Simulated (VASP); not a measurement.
# Band-edge properties of SnSe2, part 7 of 10

Wanted: where the band edges of SnSe2 lie, how heavy the carriers are and how strain moves the gap. The start is a cell from a database of measured crystal structures.

VASP 6.6.1, plane waves and PAW; the level of theory is named at each step.

So far. Step 10 (Bands of the strained cell, strain hydrostatic 0.5 %): The run ends at a pressure of 2.05 GPa, with forces up to 2.0e-4 eV/Å. Step 12 (Bands of the strained cell, strain along x -0.5 %): The run ends at a pressure of 2.96 GPa, with forces up to 0.0024 eV/Å.

## 14. Bands of the strained cell, strain along x 0.5 %

Level of this step: PBE; plane waves and PAW (Sn_d, Se) (VASP).

Contents of INCAR:

```
SYSTEM = SnSe2
PREC = Accurate
ENCUT = 400
EDIFF = 1E-06
NELM = 100
ISMEAR = 0
SIGMA = 0.02
LREAL = .FALSE.
ALGO = Normal
GGA = PE
NBANDS = 26
LORBIT = 11
LWAVE = .FALSE.
LCHARG = .FALSE.
KPAR = 4
ISIF = 2
```

Contents of POSCAR:

```
SnSe2
1.0
    3.8300550814      0.0000000000      0.0000000000
   -1.9150275402      3.3004228840      0.0000000000
    0.0000000000      0.0000000000      6.1360000000
Sn Se
1 2
Direct
    0.0000000000      0.0000000000      0.0000000000
    0.3334092320      0.6668184650      0.2612250680
    0.6665907680      0.3331815350      0.7387749320
```

Contents of KPOINTS:

```
Automatic mesh
0
Gamma
8 8 6
0 0 0
```

Contents of KPOINTS_OPT:

```
Line mode
16
Line-mode
Reciprocal
  0.00000000   0.00000000   0.00000000 GAMMA
  0.66833750  -0.33416875   0.00000000 X

  0.66833750  -0.33416875   0.00000000 X
  0.50000000   0.00000000   0.00000000 S

  0.50000000   0.00000000   0.00000000 S
  0.50000000   0.00000000   0.50000000 R

  0.50000000   0.00000000   0.50000000 R
  0.66833750  -0.33416875   0.50000000 A

  0.66833750  -0.33416875   0.50000000 A
  0.00000000   0.00000000   0.50000000 Z

  0.00000000   0.00000000   0.50000000 Z
  0.00000000   0.00000000   0.00000000 GAMMA

  0.00000000   0.00000000   0.00000000 GAMMA
  0.00000000   0.50000000   0.00000000 Y

  0.00000000   0.50000000   0.00000000 Y
  0.33166250   0.33416875   0.00000000 X1

  0.33166250   0.33416875   0.00000000 X1
  0.33166250   0.33416875   0.50000000 A1

  0.33166250   0.33416875   0.50000000 A1
  0.00000000   0.50000000   0.50000000 T

  0.00000000   0.50000000   0.50000000 T
  0.00000000   0.50000000   0.00000000 Y

  0.00000000   0.00000000   0.50000000 Z
  0.00000000   0.50000000   0.50000000 T
```

The projector-augmented-wave data sets are Sn_d and Se (PBE family, release 64).

Launch:

```console
> mpirun -np 4 vasp_std
```

The program printed:

```text
[... set-up lines as in an earlier step ...]
 entering main loop
       N       E                     dE             d eps       ncg     rms          rms(c)
DAV:   1     0.188636667873E+03    0.18864E+03   -0.99153E+03  6376   0.961E+02
DAV:   2     0.111836650555E+02   -0.17745E+03   -0.16627E+03  6418   0.303E+02
DAV:   3    -0.113469885035E+02   -0.22531E+02   -0.22183E+02  7308   0.897E+01
DAV:   4    -0.120497356693E+02   -0.70275E+00   -0.70193E+00  7098   0.171E+01
[...]
DAV:  10    -0.118115646023E+02   -0.15159E-04   -0.12072E-04  7278   0.587E-02    0.294E-02
DAV:  11    -0.118115891721E+02   -0.24570E-04   -0.31632E-05  6472   0.286E-02    0.745E-03
DAV:  12    -0.118115896891E+02   -0.51704E-06   -0.10877E-06  6128   0.548E-03
   1 F= -.11811590E+02 E0= -.11811590E+02  d E =-.255646E-28
 Start KPOINTS_OPT (optional k-point list driver)
k-point batch [1-114\192]
       N       E                     dE             ncg
DAV:   1     0.152218497635E+04   -0.60024E+05     6392
DAV:   2    -0.184513112226E+05   -0.19973E+05     6350
DAV:   3    -0.209874195466E+05   -0.25361E+04     7324
DAV:   4    -0.210678600595E+05   -0.80441E+02     7180
DAV:   5    -0.210696961161E+05   -0.18361E+01     8320
DAV:   6    -0.210697494503E+05   -0.53334E-01     7442
DAV:   7    -0.210697523011E+05   -0.28508E-02     9170
DAV:   8    -0.210697523171E+05   -0.16045E-04     5854
DAV:   9    -0.210697523178E+05   -0.69193E-06     5428
k-point batch [115-192\192]
       N       E                     dE             ncg
DAV:   1     0.104959608793E+05   -0.55523E+05     4352
DAV:   2    -0.335226631067E+04   -0.13848E+05     4434
DAV:   3    -0.509638060860E+04   -0.17441E+04     5048
DAV:   4    -0.515147891982E+04   -0.55098E+02     4804
DAV:   5    -0.515278902213E+04   -0.13101E+01     5682
DAV:   6    -0.515282256497E+04   -0.33543E-01     5150
DAV:   7    -0.515282422718E+04   -0.16622E-02     6126
DAV:   8    -0.515282424187E+04   -0.14691E-04     4142
DAV:   9    -0.515282424257E+04   -0.69851E-06     3626
```

Run time: 51 s. Hardware: 4 MPI ranks of AMD EPYC 9R45, shared host; peak memory 1.3 GiB.

OUTCAR, selected parts (step 14):

```text
  Total        1.2060713      1.3904516      0.9244188      0.0000000      0.0108736      0.0000000
  in kB       24.9128607     28.7214592     19.0949881      0.0000000      0.2246072      0.0000000
  external PRESSURE =      24.2431026 kB  Pullay stress =       0.0000000 kB

 POSITION                                       TOTAL-FORCE (eV/Angst)
 -----------------------------------------------------------------------------------
      0.00000      0.00000      0.00000        -0.000000     -0.000000      0.000000
     -0.00000      2.20078      1.60288         0.000000      0.002811      0.000256
      1.91503      1.09964      4.53312        -0.000000     -0.002811     -0.000256
 -----------------------------------------------------------------------------------
    total drift:                                0.000000      0.000000      0.000000

  FREE ENERGIE OF THE ION-ELECTRON SYSTEM (eV)
  ---------------------------------------------------
  free  energy   TOTEN  =       -11.8115896891 eV

  energy  without entropy=      -11.8115896891  energy(sigma->0) =      -11.81158969

[... 2 parts as in an earlier step ...]

[... 1 further part left out ...]
[key lines of the parts left out:]
E-fermi :   4.3119
```

The run ends at a pressure of 2.42 GPa, with forces up to 0.0028 eV/Å.

## 15. Strained cell, atoms relaxed

INCAR: that of step 14 with these lines changed.

```diff
@@ -10,3 +10,3 @@
 GGA = PE
-NBANDS = 26
+NBANDS = 19
 LORBIT = 11
@@ -15,2 +15,5 @@
 KPAR = 4
+IBRION = 2
+NSW = 30
 ISIF = 2
+EDIFFG = -0.003
```

Contents of POSCAR:

```
SnSe2
1.0
    3.8110000810      0.0000000000      0.0000000000
   -1.9055000400      3.2839207696      0.0000000000
    0.0000000000      0.0000000000      6.1360000000
Sn Se
1 2
Direct
    0.0000000000      0.0000000000      0.0000000000
    0.3333333330      0.6666666670      0.2616983547
    0.6666666670      0.3333333330      0.7383016453
```

KPOINTS is that of step 14.

Launch:

```console
> mpirun -np 4 vasp_std
```

The program printed:

```text
[... set-up lines as in an earlier step ...]
 entering main loop
       N       E                     dE             d eps       ncg     rms          rms(c)
DAV:   1     0.180436827973E+03    0.18044E+03   -0.10714E+04  4373   0.130E+03
DAV:   2     0.760894846458E+01   -0.17283E+03   -0.16714E+03  4726   0.338E+02
DAV:   3    -0.114266934507E+02   -0.19036E+02   -0.18542E+02  5282   0.107E+02
DAV:   4    -0.120355329411E+02   -0.60884E+00   -0.60783E+00  5119   0.202E+01
[...]
DAV:  10    -0.117966387159E+02   -0.85398E-05   -0.11844E-04  5489   0.749E-02    0.337E-02
DAV:  11    -0.117966676357E+02   -0.28920E-04   -0.46164E-05  4521   0.384E-02    0.785E-03
DAV:  12    -0.117966677430E+02   -0.10737E-06   -0.20524E-06  4459   0.116E-02
   1 F= -.11796668E+02 E0= -.11796668E+02  d E =-.117967E+02
[...]
2 F= -.11796717E+02 E0= -.11796717E+02  d E =-.490126E-04
[...]
3 F= -.11796736E+02 E0= -.11796736E+02  d E =-.679212E-04
[...]
4 F= -.11796735E+02 E0= -.11796735E+02  d E =-.672656E-04
[...]
5 F= -.11796736E+02 E0= -.11796736E+02  d E =-.913461E-06
 trial-energy change:   -0.000001  1 .order   -0.000001   -0.000001   -0.000001
 step:   4.2783(harm=  4.2783)  dis= 0.00065  next Energy=   -11.796737 (dE=-0.202E-05)
 reached required accuracy - stopping structural energy minimisation
```

Wall time 34 s (4 MPI ranks); peak memory 0.94 GiB.

From OUTCAR (step 15):

```text
  Total        1.5293812      1.7184545      0.9960220      0.0000000      0.0106113      0.0000000
  in kB       31.9087170     35.8535062     20.7808140      0.0000000      0.2213931      0.0000000
  external PRESSURE =      29.5143457 kB  Pullay stress =       0.0000000 kB

 POSITION                                       TOTAL-FORCE (eV/Angst)
 -----------------------------------------------------------------------------------
     -0.00000      0.00000      0.00000         0.000000      0.000000      0.000000
     -0.00000      2.19007      1.60841         0.000000      0.002151     -0.000647
      1.90550      1.09385      4.52759        -0.000000     -0.002151      0.000647
 -----------------------------------------------------------------------------------
    total drift:                               -0.000000      0.000000      0.000000

  FREE ENERGIE OF THE ION-ELECTRON SYSTEM (eV)
  ---------------------------------------------------
  free  energy   TOTEN  =       -11.7967359221 eV

  energy  without entropy=      -11.7967359221  energy(sigma->0) =      -11.79673592

[... 2 parts as in an earlier step ...]

[... 2 further parts left out ...]
[key lines of the parts left out:]
E-fermi :   4.4363
```

## 16. Bands of the strained cell

INCAR: that of step 15 with these lines changed.

```diff
@@ -10,3 +10,3 @@
 GGA = PE
-NBANDS = 19
+NBANDS = 26
 LORBIT = 11
@@ -15,5 +15,2 @@
 KPAR = 4
-IBRION = 2
-NSW = 30
 ISIF = 2
-EDIFFG = -0.003
```

Contents of POSCAR:

```
SnSe2
1.0
    3.8110000810      0.0000000000      0.0000000000
   -1.9055000400      3.2839207696      0.0000000000
    0.0000000000      0.0000000000      6.1360000000
Sn Se
1 2
Direct
    0.0000000000      0.0000000000      0.0000000000
    0.3334528966      0.6669057942      0.2621267459
    0.6665471034      0.3330942058      0.7378732541
```

KPOINTS is that of step 15.

Contents of KPOINTS_OPT:

```
Line mode
16
Line-mode
Reciprocal
  0.00000000   0.00000000   0.00000000 GAMMA
  0.66834592  -0.33417296   0.00000000 X

  0.66834592  -0.33417296   0.00000000 X
  0.50000000   0.00000000   0.00000000 S

  0.50000000   0.00000000   0.00000000 S
  0.50000000   0.00000000   0.50000000 R

  0.50000000   0.00000000   0.50000000 R
  0.66834592  -0.33417296   0.50000000 A

  0.66834592  -0.33417296   0.50000000 A
  0.00000000   0.00000000   0.50000000 Z

  0.00000000   0.00000000   0.50000000 Z
  0.00000000   0.00000000   0.00000000 GAMMA

  0.00000000   0.00000000   0.00000000 GAMMA
  0.00000000   0.50000000   0.00000000 Y

  0.00000000   0.50000000   0.00000000 Y
  0.33165408   0.33417296   0.00000000 X1

  0.33165408   0.33417296   0.00000000 X1
  0.33165408   0.33417296   0.50000000 A1

  0.33165408   0.33417296   0.50000000 A1
  0.00000000   0.50000000   0.50000000 T

  0.00000000   0.50000000   0.50000000 T
  0.00000000   0.50000000   0.00000000 Y

  0.00000000   0.00000000   0.50000000 Z
  0.00000000   0.50000000   0.50000000 T
```

Launch:

```console
> mpirun -np 4 vasp_std
```

The program printed:

```text
[... set-up lines as in an earlier step ...]
 entering main loop
       N       E                     dE             d eps       ncg     rms          rms(c)
DAV:   1     0.188427160909E+03    0.18843E+03   -0.98937E+03  6308   0.958E+02
DAV:   2     0.107478567082E+02   -0.17768E+03   -0.16665E+03  6364   0.300E+02
DAV:   3    -0.113447538329E+02   -0.22093E+02   -0.21788E+02  7408   0.889E+01
DAV:   4    -0.120332439046E+02   -0.68849E+00   -0.68767E+00  6976   0.171E+01
[...]
DAV:  10    -0.117967104032E+02   -0.12119E-04   -0.11731E-04  7376   0.581E-02    0.299E-02
DAV:  11    -0.117967347721E+02   -0.24369E-04   -0.31744E-05  6448   0.290E-02    0.688E-03
DAV:  12    -0.117967353353E+02   -0.56315E-06   -0.10395E-06  6050   0.560E-03
   1 F= -.11796735E+02 E0= -.11796735E+02  d E =-.762739E-26
 Start KPOINTS_OPT (optional k-point list driver)
k-point batch [1-114\192]
       N       E                     dE             ncg
DAV:   1     0.194010005005E+04   -0.59983E+05     6414
DAV:   2    -0.181377938339E+05   -0.20078E+05     6382
DAV:   3    -0.207171511118E+05   -0.25794E+04     7218
DAV:   4    -0.207992371764E+05   -0.82086E+02     7236
[...]
DAV:   8    -0.208011482854E+05   -0.19028E-04     6184
DAV:   9    -0.208011482864E+05   -0.10110E-05     5344
DAV:  10    -0.208011482867E+05   -0.24995E-06     4594
k-point batch [115-192\192]
       N       E                     dE             ncg
DAV:   1     0.108456023353E+05   -0.56593E+05     4428
DAV:   2    -0.304578095500E+04   -0.13891E+05     4428
DAV:   3    -0.481359380309E+04   -0.17678E+04     5026
DAV:   4    -0.486894463701E+04   -0.55351E+02     4822
DAV:   5    -0.487021039558E+04   -0.12658E+01     5562
DAV:   6    -0.487024798840E+04   -0.37593E-01     5174
DAV:   7    -0.487025005234E+04   -0.20639E-02     6156
DAV:   8    -0.487025006251E+04   -0.10167E-04     4176
DAV:   9    -0.487025006295E+04   -0.44187E-06     3672
```

Run time: 53 s. Hardware: 4 MPI ranks; peak memory 1.3 GiB; 2.8 min of CPU time.

Parts of OUTCAR (step 16):

```text
  Total        1.5337506      1.7222448      0.9992142      0.0000000      0.0102623      0.0000000
  in kB       31.9998809     35.9325878     20.8474151      0.0000000      0.2141108      0.0000000
  external PRESSURE =      29.5932946 kB  Pullay stress =       0.0000000 kB

 POSITION                                       TOTAL-FORCE (eV/Angst)
 -----------------------------------------------------------------------------------
      0.00000      0.00000      0.00000         0.000000      0.000000      0.000000
     -0.00000      2.19007      1.60841         0.000000      0.002230     -0.000848
      1.90550      1.09385      4.52759        -0.000000     -0.002230      0.000848
 -----------------------------------------------------------------------------------
    total drift:                               -0.000000      0.000000     -0.000000

  FREE ENERGIE OF THE ION-ELECTRON SYSTEM (eV)
  ---------------------------------------------------
  free  energy   TOTEN  =       -11.7967353353 eV

  energy  without entropy=      -11.7967353353  energy(sigma->0) =      -11.79673534

[... 2 parts as in an earlier step ...]

[... 1 further part left out ...]
[key lines of the parts left out:]
E-fermi :   4.4359
```

Electronic bands along the path, in eV, zero at the valence-band top; v1 is the highest filled band, c1 the lowest empty one:

```
          point     v4     v3     v2     v1    c1    c2    c3    c4
              Γ  -0.54  -0.36  -0.33  -0.19  0.93  3.12  4.63  4.68
0.53 of the way  -3.46  -1.52  -1.42  -0.35  1.87  4.99  5.11  5.58
              X  -3.57  -3.30  -1.84  -1.83  0.91  6.17  6.17  7.02
0.47 of the way  -3.19  -3.02  -1.55  -1.46  1.22  5.24  5.39  6.16
              S  -3.16  -2.48  -1.57  -0.28  1.19  3.65  5.09  5.13
0.47 of the way  -2.78  -2.38  -1.07  -0.51  0.70  3.89  5.40  5.48
              R  -2.24  -2.08  -0.99  -0.80  0.62  3.93  4.60  5.69
0.53 of the way  -3.55  -2.92  -0.66  -0.51  1.60  4.16  4.85  5.56
              A  -4.21  -3.77  -0.45  -0.45  2.22  4.21  4.22  5.77
0.47 of the way  -2.81  -2.17  -1.00  -0.90  2.05  4.48  5.53  5.67
              Z  -0.70  -0.68  -0.14  -0.12  2.57  3.00  4.31  4.36
0.53 of the way  -0.64  -0.62  -0.24  -0.22  1.85  3.11  4.48  4.53
              Γ  -0.54  -0.36  -0.33  -0.19  0.93  3.12  4.63  4.68
0.53 of the way  -2.54  -1.93  -0.41  -0.14  1.79  3.81  5.15  5.55
              Y  -3.14  -2.53  -1.56  -0.32  1.14  3.59  5.04  5.12
0.53 of the way  -3.20  -3.01  -1.56  -1.46  1.19  5.16  5.33  6.13
             X1  -3.57  -3.30  -1.84  -1.83  0.91  6.17  6.17  7.02
0.47 of the way  -3.92  -3.52  -1.20  -1.19  1.45  5.23  5.24  6.51
             A1  -4.21  -3.77  -0.45  -0.45  2.22  4.21  4.22  5.77
0.53 of the way  -3.38  -2.76  -0.70  -0.56  1.39  4.11  5.02  5.34
              T  -2.29  -2.08  -1.00  -0.83  0.60  3.92  4.57  5.69
0.47 of the way  -2.67  -2.41  -0.98  -0.60  0.58  3.90  5.23  5.54
              Y  -3.14  -2.53  -1.56  -0.32  1.14  3.59  5.04  5.12
      jump to Z  -0.70  -0.68  -0.14  -0.12  2.57  3.00  4.31  4.36
0.47 of the way  -1.94  -1.56  -1.49  -0.47  1.59  4.48  5.42  5.65
              T  -2.29  -2.08  -1.00  -0.83  0.60  3.92  4.57  5.69
```

Of the projections kept (Sn, Se), the largest for each band there; the rest of the weight can lie on other orbitals:

```csv
point,v4,v3,v2,v1,c1,c2,c3,c4
Γ,Se 0.80,Se 0.93,Se 0.93,Se 0.86,Se 0.58,Sn 0.55,Sn 0.72,Sn 0.72
X,Se 0.67,Se 0.64,Se 0.92,Se 0.92,Se 0.58,Se 0.63,Se 0.62,Sn 0.50
S,Se 0.76,Se 0.70,Se 0.85,Se 0.93,Se 0.61,Sn 0.57,Sn 0.60,Se 0.65
R,Se 0.67,Se 0.72,Se 0.89,Se 0.93,Se 0.58,Se 0.64,Sn 0.58,Sn 0.52
A,Se 0.70,Se 0.67,Se 0.93,Se 0.93,Se 0.64,Sn 0.51,Sn 0.51,Sn 0.67
Z,Se 0.82,Se 0.82,Se 0.92,Se 0.92,Se 0.62,Sn 0.64,Sn 0.75,Sn 0.75
```

Between step 6 and this run (strain along y -0.5 %) the value for the least gap on mesh and path moves from 0.523 eV to 0.499 eV.

## 17. Strained cell, atoms relaxed

INCAR: that of step 16 with these lines changed.

```diff
@@ -10,3 +10,3 @@
 GGA = PE
-NBANDS = 26
+NBANDS = 19
 LORBIT = 11
@@ -15,2 +15,5 @@
 KPAR = 4
+IBRION = 2
+NSW = 30
 ISIF = 2
+EDIFFG = -0.003
```

Contents of POSCAR:

```
SnSe2
1.0
    3.8110000810      0.0000000000      0.0000000000
   -1.9055000400      3.3169249984      0.0000000000
    0.0000000000      0.0000000000      6.1360000000
Sn Se
1 2
Direct
    0.0000000000      0.0000000000      0.0000000000
    0.3333333330      0.6666666670      0.2616983547
    0.6666666670      0.3333333330      0.7383016453
```

KPOINTS is that of step 16.

Launch:

```console
> mpirun -np 4 vasp_std
```

The program printed:

```text
[... set-up lines as in an earlier step ...]
 entering main loop
       N       E                     dE             d eps       ncg     rms          rms(c)
DAV:   1     0.181576389655E+03    0.18158E+03   -0.10682E+04  4413   0.130E+03
DAV:   2     0.731796496206E+01   -0.17426E+03   -0.16901E+03  4761   0.338E+02
DAV:   3    -0.114668377062E+02   -0.18785E+02   -0.18306E+02  5334   0.106E+02
DAV:   4    -0.120500481809E+02   -0.58321E+00   -0.58234E+00  5077   0.200E+01
[...]
DAV:  10    -0.118114736416E+02   -0.10313E-04   -0.11976E-04  5486   0.749E-02    0.334E-02
DAV:  11    -0.118115029478E+02   -0.29306E-04   -0.46140E-05  4521   0.384E-02    0.812E-03
DAV:  12    -0.118115029943E+02   -0.46447E-07   -0.21691E-06  4576   0.118E-02
   1 F= -.11811503E+02 E0= -.11811503E+02  d E =-.118115E+02
[...]
N       E                     dE             d eps       ncg     rms          rms(c)
DAV:   1    -0.118115508135E+02   -0.47866E-04   -0.30726E-03  4368   0.233E-01    0.170E-02
DAV:   2    -0.118115626870E+02   -0.11873E-04   -0.13201E-04  4931   0.573E-02    0.530E-03
DAV:   3    -0.118115629538E+02   -0.26681E-06   -0.14015E-06  4129   0.854E-03
   2 F= -.11811563E+02 E0= -.11811563E+02  d E =-.599595E-04
 trial-energy change:   -0.000060  1 .order   -0.000059   -0.000077   -0.000041
 step:   2.1612(harm=  2.1612)  dis= 0.00290  next Energy=   -11.811586 (dE=-0.830E-04)
[...]
N       E                     dE             d eps       ncg     rms          rms(c)
DAV:   1    -0.118115722933E+02   -0.96064E-05   -0.41522E-03  4374   0.269E-01    0.184E-02
DAV:   2    -0.118115882351E+02   -0.15942E-04   -0.17850E-04  4954   0.666E-02    0.578E-03
DAV:   3    -0.118115884736E+02   -0.23851E-06   -0.19654E-06  4729   0.997E-03
   3 F= -.11811588E+02 E0= -.11811588E+02  d E =-.854793E-04
[...]
reached required accuracy - stopping structural energy minimisation
```

Elapsed: 28 s, on 4 MPI ranks; peak memory 0.93 GiB.

From OUTCAR (step 17):

```text
  Total        1.3955279      1.2082002      0.9283168      0.0000000     -0.0110982     -0.0000000
  in kB       28.8263159     24.9568366     19.1755061      0.0000000     -0.2292475     -0.0000000
  external PRESSURE =      24.3195529 kB  Pullay stress =       0.0000000 kB

 POSITION                                       TOTAL-FORCE (eV/Angst)
 -----------------------------------------------------------------------------------
      0.00000      0.00000      0.00000         0.000000      0.000000      0.000000
     -0.00000      2.21079      1.60288        -0.000000     -0.002815      0.000220
      1.90550      1.10613      4.53312         0.000000      0.002815     -0.000220
 -----------------------------------------------------------------------------------
    total drift:                                0.000000      0.000000     -0.000000

  FREE ENERGIE OF THE ION-ELECTRON SYSTEM (eV)
  ---------------------------------------------------
  free  energy   TOTEN  =       -11.8115884736 eV

  energy  without entropy=      -11.8115884736  energy(sigma->0) =      -11.81158847

[... 2 parts as in an earlier step ...]

[... 2 further parts left out ...]
[key lines of the parts left out:]
E-fermi :   4.3000
```

[end of part 7 of 10]

[Lines on the potential files, build, host, timing and source positions are cut from VASP's logs without a mark.]

[Logs are printed without paths, hosts, clocks, repeated set-up lines and the standing remarks that a program may print on its own settings, such as how far it seeks lower states.]

[Hosts, paths, dates, database ids (printed as entryN), source tags and the programs' standing remarks are cut or masked in the printed files.]

[In band tables of VASP the shares of atoms and orbitals are scaled to a sum of 1 inside the atoms' spheres.]
